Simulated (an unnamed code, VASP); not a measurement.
## C (Graphite): VASP beside the unnamed code

One calculation is typed for both programs; each brings its own data sets. How far apart do they land? The structure shown comes from an earlier run, which isn't shown and may have moved the atoms alone.

Main program and level: unnamed code; plane waves, with VASP 6.6.1 beside it; PBEsol.

## Step 1: Set-up

The structure is hexagonal, space group P6_3/mmc (No. 194). The conventional cell has a = 2.468 Å, b = 2.468 Å, c = 7.201 Å, α = 90.00°, β = 90.00°, γ = 120.00°. C has 3 C at 1.42 Å nearest. Nearest to C lie 3 C at 1.42 Å.

## Step 2: unnamed code: elastic constants, PBEsol

The unnamed code runs on its default PAW (the set named soft_2) files.

Elastic constants are differences of stresses under small strains, so they test the stress and the mesh.

Contents of input.yaml:

```yaml
crystal:
  lattice:
    - [2.4679284766, 0.0, 0.0]
    - [-1.2339642383, 2.1372887555, 0.0]
    - [0.0, 0.0, 7.2008050459]
  atoms:
    - { symbol: C, position: [0.0, 0.0, 0.25] }
    - { symbol: C, position: [0.0, 0.0, 0.75] }
    - { symbol: C, position: [0.3333333333, 0.6666666667, 0.25] }
    - { symbol: C, position: [0.6666666667, 0.3333333333, 0.75] }
kpoints:
  mp_grid: { grid: [18, 18, 6] }
hamiltonian:
  xc: pbesol
scf:
  occupations: { method: fermi_dirac, width: 1.0 }
output:
  forces: true
  stress: true
  eigenvalues: true
elastic:
  mode: relaxed_ion
  stencil: two_point
  amplitude: 0.01
```

Command:

```bash
dft run input.yaml --threads 4 --pin off --max-ram 16384MiB --backend cpu --events-out ev --progress --plain --runs-dir out
```

Numbers of over 12 decimals in the logs are rounded to 6 here.

Output:

```text
band count auto-derived: 20 (N_el = 16.0; filled up to band 8; 12 by the electrons, moments and atoms)
Engine: dft, aarch64-unknown-linux-gnu
Pseudopotentials: kind: paw
Pseudopotential: C, paw, valence charge 4, recommended cutoff 420 eV (normal), C.paw
Functional definition: PBEsol
  exchange = pbesol_x
  correlation = pbesol_c
Crystal: 4 atoms, lattice volume = 37.982 Å³
Basis set: ecut = 420 eV, 715 PW (Γ), exchange–correlation on 36×36×100 points (8 copies of the dense FFT grid, shifted against one another)
Bands: 20, of which v1, the nominal top of the filled ones, is band 8 counted from 1 (7 counted from 0)
Symmetry: 24 space group operations
Space group: P63/mmc (ITA 194), of the structure as read, at distance tolerance 3.4e-5 Å
k-points: 148 of 1944
Non-local potential: C, projectors of the file, l = 0: 2, l = 1: 2, l = 2: 1
PAW form: soft (Blöchl's): semilocal exchange-correlation on the pseudo side does not see the compensation charge
PAW frozen core: C, regenerated for the run's functional, and the local potential with it (the file was generated under x = pbe(κ = 0.804, μ = 0.219515), c = pbe(β = 0.066725))
PAW one-centre angular grid: C, 110 points (default); XC on 64 Gauss nodes
Initial density: superposition of atomic densities (neutral atoms: chi_scale 0, normalization atom), corrected by the library's trained network
Initial wavefunctions: pseudopotential atomic-orbital guess
Functional: x = pbesol(κ = 0.804, μ = 0.123457), c = pbesol(β = 0.046)
SCF iter   1: F=—  HF=-987.291754 eV  |F-HF|=—  |Δ(HF+E_count)|=         —  Δρ=3.14e-3  dr2=2.38e-3  ethr=1.77e-3  ⟨swp⟩=5.2  Hψ=12735  notcnv=0
preconditioner: auto → LDOS  [metal: Δε(μ)=0.210 eV  Ē_g=20.794 eV  σ=1.000 eV  W_gap=0.05  n_scr=4 (ndim 8)  ℏωp=24.1 eV  f_vac=0.062  D(μ)=0.41/eV (n_scr^D=2)  β→1.0]
SCF iter   2: F=—  HF=-987.292806 eV  |F-HF|=—  |Δ(HF+E_count)|=   1.05e-3  Δρ=7.33e-4  dr2=1.09e-4  ethr=1.49e-5  ⟨swp⟩=2.1  Hψ=5295  notcnv=0
SCF iter   3: F=—  HF=-987.292775 eV  |F-HF|=—  |Δ(HF+E_count)|=   3.19e-5  Δρ=7.91e-5  dr2=2.49e-6  ethr=6.81e-7  ⟨swp⟩=2.8  Hψ=4790  notcnv=0
SCF iter   4: F=—  HF=-987.292766 eV  |F-HF|=—  |Δ(HF+E_count)|=   8.68e-6  Δρ=1.54e-5  dr2=7.83e-8  ethr=1.56e-8  ⟨swp⟩=2.8  Hψ=4810  notcnv=0
SCF iter   5: F=—  HF=-987.292768 eV  |F-HF|=—  |Δ(HF+E_count)|=   1.72e-6  Δρ=8.71e-6  dr2=2.36e-8  ethr=4.89e-10  ⟨swp⟩=2.2  Hψ=4224  notcnv=0
SCF iter   6: F=—  HF=-987.292768 eV  |F-HF|=—  |Δ(HF+E_count)|=   6.54e-9  Δρ=7.09e-7  dr2=8.37e-11  ethr=1.47e-10  ⟨swp⟩=2.3  Hψ=4012  notcnv=0
SCF iter   7: F=—  HF=-987.292768 eV  |F-HF|=—  |Δ(HF+E_count)|=  9.50e-11  Δρ=5.88e-8  dr2=5.84e-13  ethr=5.23e-13 (applied; sched 1.00e-12)  ⟨swp⟩=2.6  Hψ=4767  notcnv=0
SCF iter   8: F=-987.292768 eV  HF=-987.292768 eV  |F-HF|=2.27e-13  |Δ(HF+E_count)|=    0.00e0  Δρ=9.10e-9  dr2=1.22e-14  ethr=1.00e-12  ⟨swp⟩=4.0  Hψ=7165  notcnv=0
SCF 1 converged in 8 iterations: F = -987.292768 eV  dr2 = 1.22e-14
  greatest PAW one-centre occupation: 0.670 electrons in one spin orbital (limit 2), on the C atom at site 1 (counted from 0), in its partial waves of l = 0
Crystal: 4 atoms, lattice volume = 37.602 Å³
Basis set: ecut = 420 eV, 707 PW (Γ), exchange–correlation on 36×36×100 points (8 copies of the dense FFT grid, shifted against one another)
Symmetry: 8 space group operations
k-points: 364 of 1944
Initial density: handed on by an earlier stage of this run
Initial wavefunctions: pseudopotential atomic-orbital guess (no wavefunctions were taken with the density)
iter 1 solved again at ethr=5.05e-5 eV; its pass at ethr=3.10e-3 eV (dr2=8.08e-3 eV) is discarded
SCF iter   1: F=—  HF=-987.284742 eV  |F-HF|=—  |Δ(HF+E_count)|=         —  Δρ=5.73e-3  dr2=8.26e-3  ethr=5.05e-5  ⟨swp⟩=1.5  Hψ=41050  notcnv=0
preconditioner: auto → LDOS  [metal: Δε(μ)=0.036 eV  Ē_g=20.971 eV  σ=1.000 eV  W_gap=0.01  n_scr=4 (ndim 8)  ℏωp=24.2 eV  f_vac=0.052  D(μ)=0.40/eV (n_scr^D=2)  β→1.0]
SCF iter   2: F=—  HF=-987.281315 eV  |F-HF|=—  |Δ(HF+E_count)|=   3.43e-3  Δρ=1.64e-3  dr2=7.40e-4  ethr=5.05e-5  ⟨swp⟩=2.1  Hψ=9852  notcnv=0
SCF iter   3: F=—  HF=-987.280945 eV  |F-HF|=—  |Δ(HF+E_count)|=   3.70e-4  Δρ=7.35e-5  dr2=1.24e-6  ethr=4.63e-6  ⟨swp⟩=2.7  Hψ=10231  notcnv=0
SCF iter   4: F=—  HF=-987.280938 eV  |F-HF|=—  |Δ(HF+E_count)|=   7.40e-6  Δρ=8.20e-6  dr2=1.09e-8  ethr=7.73e-9  ⟨swp⟩=2.4  Hψ=11434  notcnv=0
SCF iter   5: F=—  HF=-987.280938 eV  |F-HF|=—  |Δ(HF+E_count)|=   2.35e-8  Δρ=9.10e-7  dr2=2.46e-10  ethr=6.81e-11  ⟨swp⟩=2.6  Hψ=11791  notcnv=0
SCF iter   6: F=—  HF=-987.280938 eV  |F-HF|=—  |Δ(HF+E_count)|=  9.03e-11  Δρ=3.37e-7  dr2=3.34e-11  ethr=1.54e-12  ⟨swp⟩=2.6  Hψ=11125  notcnv=0
SCF iter   7: F=—  HF=-987.280938 eV  |F-HF|=—  |Δ(HF+E_count)|=  6.25e-12  Δρ=7.27e-8  dr2=1.49e-12  ethr=2.09e-13 (applied; sched 1.00e-12)  ⟨swp⟩=2.9  Hψ=10755  notcnv=0
[...]
SCF iter   4: F=—  HF=-987.292743 eV  |F-HF|=—  |Δ(HF+E_count)|=  9.47e-10  Δρ=8.25e-7  dr2=7.35e-10  ethr=2.26e-11  ⟨swp⟩=2.4  Hψ=14282  notcnv=0
SCF iter   5: F=—  HF=-987.292743 eV  |F-HF|=—  |Δ(HF+E_count)|=  2.00e-10  Δρ=1.53e-7  dr2=7.88e-12  ethr=4.59e-12  ⟨swp⟩=2.0  Hψ=12921  notcnv=0
[...]
iter 1 solved again at ethr=1.00e-12 eV; its pass at ethr=3.10e-3 eV (dr2=3.13e-11 eV) is discarded
SCF iter   1: F=—  HF=-987.292749 eV  |F-HF|=—  |Δ(HF+E_count)|=         —  Δρ=5.53e-7  dr2=3.57e-11  ethr=1.00e-12  ⟨swp⟩=2.3  Hψ=52091  notcnv=0
SCF iter   2: F=—  HF=-987.292743 eV  |F-HF|=—  |Δ(HF+E_count)|=   6.30e-6  Δρ=5.67e-7  dr2=4.72e-11  ethr=2.23e-13 (applied; sched 1.00e-12)  ⟨swp⟩=3.6  Hψ=24735  notcnv=0
SCF iter   3: F=—  HF=-987.292743 eV  |F-HF|=—  |Δ(HF+E_count)|=  2.34e-10  Δρ=2.89e-7  dr2=9.08e-12  ethr=2.95e-13 (applied; sched 1.00e-12)  ⟨swp⟩=2.3  Hψ=14966  notcnv=0
SCF iter   4: F=—  HF=-987.292743 eV  |F-HF|=—  |Δ(HF+E_count)|=  5.10e-11  Δρ=2.13e-7  dr2=5.28e-12  ethr=5.67e-14 (applied; sched 1.00e-12)  ⟨swp⟩=2.1  Hψ=13515  notcnv=0
SCF iter   5: F=—  HF=-987.292743 eV  |F-HF|=—  |Δ(HF+E_count)|=  2.96e-11  Δρ=1.49e-7  dr2=2.56e-12  ethr=3.30e-14 (applied; sched 1.00e-12)  ⟨swp⟩=2.1  Hψ=13752  notcnv=0
SCF iter   6: F=—  HF=-987.292743 eV  |F-HF|=—  |Δ(HF+E_count)|=  1.97e-11  Δρ=8.24e-8  dr2=7.96e-13  ethr=1.60e-14 (applied; sched 1.00e-12)  ⟨swp⟩=2.3  Hψ=14929  notcnv=0
SCF iter   7: F=—  HF=-987.292743 eV  |F-HF|=—  |Δ(HF+E_count)|=  6.25e-12  Δρ=4.38e-8  dr2=2.26e-13  ethr=4.97e-15 (applied; sched 1.00e-12)  ⟨swp⟩=2.6  Hψ=15620  notcnv=0
SCF iter   8: F=-987.292743 eV  HF=-987.292743 eV  |F-HF|=3.41e-13  |Δ(HF+E_count)|=  1.71e-12  Δρ=1.81e-8  dr2=3.93e-14  ethr=1.00e-12  ⟨swp⟩=4.0  Hψ=24581  notcnv=0
SCF 27 converged in 8 iterations: F = -987.292743 eV  dr2 = 3.93e-14
SCF converged after 8 iterations
Free energy (F): -987.292768 eV
Harris-Foulkes:  -987.292768 eV  (|F-HF|=2.27e-13)
Internal energy: -985.767590 eV  (E = F + TS)
E sigma→0 (E₀):  -986.530179 eV
Entropy (-TS):   -1.525178 eV (-381.294 meV/atom)
Fermi energy:    6.093192 eV
--- Per-component energies (eV) ---
  E_band       = -47.094046
  E_kinetic    = 362.715330
  E_local      = -685.208244  (includes V_loc(G=0)·N_el)
  E_nonlocal   = 109.480100
  E_hartree    = 214.790977
  E_xc         = -189.900445
  E_vxc        = -235.988198  (∫ρ·V_xc dr)
  E_paw        = -381.818072  (= ΣΔE_a)
  E_vpaw       = -27.675021  (= ΣTr[D̂ρ^β])
  E_aug_tail   = 0.000033  (compensation charges beyond the density's cutoff)
  E_ewald      = -415.911671
  E_core_change = 0.084402  (= ΣΔE_core)
  E_smearing   = -1.525178  (= −TS)
  E_closure    = -0.000000  (closes the sum)
  Σ components = -987.292768   (vs F -987.292768, Δ=0.00e0)
--- Forces (eV/Å), atoms counted from 1 ---
  atom   1  C     -0.00000000     0.00000000    -0.00000000
  atom   2  C      0.00000000    -0.00000000     0.00000000
  atom   3  C      0.00000000    -0.00000000     0.00000000
  atom   4  C      0.00000000     0.00000000    -0.00000000
  max |Σ_I F_I| component: 3.70e-17 eV/Å
--- Stress (GPa, compression-positive) ---
       -0.004081      -0.000000       0.000000
       -0.000000      -0.004081       0.000000
        0.000000       0.000000       0.020453
  P = ⅓ Tr σ = 0.0041 GPa (0.041 kbar)
--- Band table (eV; the first three rows and the last of 148) ---
  k-point 0: bands = [... 4 lower, 3.0968, 3.0968, 3.1053, 3.1053, 9.7085, 14.3803, 14.3803, 14.4062, ... 8 higher]
  k-point 1: bands = [... 4 lower, 3.0978, 3.0978, 3.1049, 3.1049, 9.9779, 14.3760, 14.3813, 14.3813, ... 8 higher]
  k-point 2: bands = [... 4 lower, 3.0992, 3.0992, 3.1033, 3.1033, 10.7343, 13.1593, 14.3863, 14.3863, ... 8 higher]
  k-point 147: bands = [... 4 lower, -4.4800, -4.4800, 6.1077, 6.1077, 6.1135, 6.1135, 16.1263, 16.1263, ... 8 higher]
--- Elastic constants: 3 strain directions × 2 members + reference (group order 24) ---
  dense FFT box of the reference and of every strained cell: 18×18×50
  strains applied: 11, 33, 23; error gains: componentwise 1.00 (the most a stress slope's error grows in a printed constant), spectral 1.41 (1 for all six strains in a standard setting)
  C = ∂σ_k/∂η_j (tension-positive GPa; Voigt order 11 22 33 23 13 12):
       946.487    179.873      0.028      0.000     -0.000     -0.000
       179.873    946.487      0.028     -0.000      0.000     -0.000
         0.083      0.083      7.619      0.000     -0.000     -0.000
         0.000     -0.000     -0.000      0.537     -0.000      0.000
         0.000     -0.000      0.000     -0.000      0.537     -0.000
         0.000      0.000      0.000      0.000      0.000    383.307
  reference stress σ⁰ (GPa):      0.004      0.004     -0.020     -0.000     -0.000      0.000
  C* (energy form; C + prestress term) asymmetry max|C*_kj − C*_jk| = 3.118e-2 GPa — a small one proves nothing (zero by symmetry where the batch's group is 432, −43m or m−3m); a large one is finite-difference/SCF noise where every solve meets its electron count
  moduli (Voigt/Reuss/Hill, GPa): K = 251.17/7.52/129.35   G = 191.58/1.28/96.43   E = 231.71   ν = 0.201
  mechanically stable: yes (min eigenvalue of sym C = 0.54 GPa)
  the stresses are not corrected for the forces that the relaxations left standing (`elastic.f_tol`)
  strain η (Voigt 11):  stress-route row diagonal C_11 = 946.49 GPa, energy-path curvature d²(F+E_count+ΔE)/dδ²/Ω₀ = 946.48 GPa
         δ    σ_11 (GPa)             F (eV)   n_scf  n_hpsi   n_pw
    -1.000e-2      -9.7135        -987.2813333       8  130546    750   relax 6 steps, max|allowed force component| 4.27e-5 eV/Å
     1.000e-2       9.2163        -987.2817269       8  128942    768   relax 4 steps, max|allowed force component| 1.78e-6 eV/Å
  strain η (Voigt 33):  stress-route row diagonal C_33 = 7.62 GPa, energy-path curvature d²(F+E_count+ΔE)/dδ²/Ω₀ = 7.66 GPa
         δ    σ_33 (GPa)             F (eV)   n_scf  n_hpsi   n_pw
    -1.000e-2      -0.1044        -987.2925628       7   48145    756   relax 0 steps, max|allowed force component| 3.33e-16 eV/Å
     1.000e-2       0.0480        -987.2926989       6   45567    768   relax 0 steps, max|allowed force component| 3.79e-16 eV/Å
  strain η (Voigt 23):  stress-route row diagonal C_44 = 0.54 GPa, energy-path curvature d²(F+E_count+ΔE)/dδ²/Ω₀ = 0.53 GPa
         δ    σ_23 (GPa)             F (eV)   n_scf  n_hpsi   n_pw
    -1.000e-2      -0.0054        -987.2927427       8  185991    758   relax 5 steps, max|allowed force component| 3.02e-5 eV/Å
     1.000e-2       0.0054        -987.2927427       8  180735    758   relax 5 steps, max|allowed force component| 2.10e-5 eV/Å
```

Elapsed: 100 s, on 4 threads of Arm Neoverse V1, shared host; peak memory 0.63 GiB.

The column dr2 measures how far the density is from self-consistency, as an energy; F and HF (Harris–Foulkes) agree once it is small.

(Continued in part 2 of 2.)

[Lines on the potential files, build, host, timing and source positions are cut from VASP's logs without a mark.]

[Logs are printed without paths, hosts, clocks, repeated set-up lines and the standing remarks that a program may print on its own settings, such as how far it seeks lower states.]

[Hosts, paths, dates, database ids (printed as entryN), source tags and the programs' standing remarks are cut or masked in the printed files.]

[VASP runs that did not converge can be left out without a line of their own.]
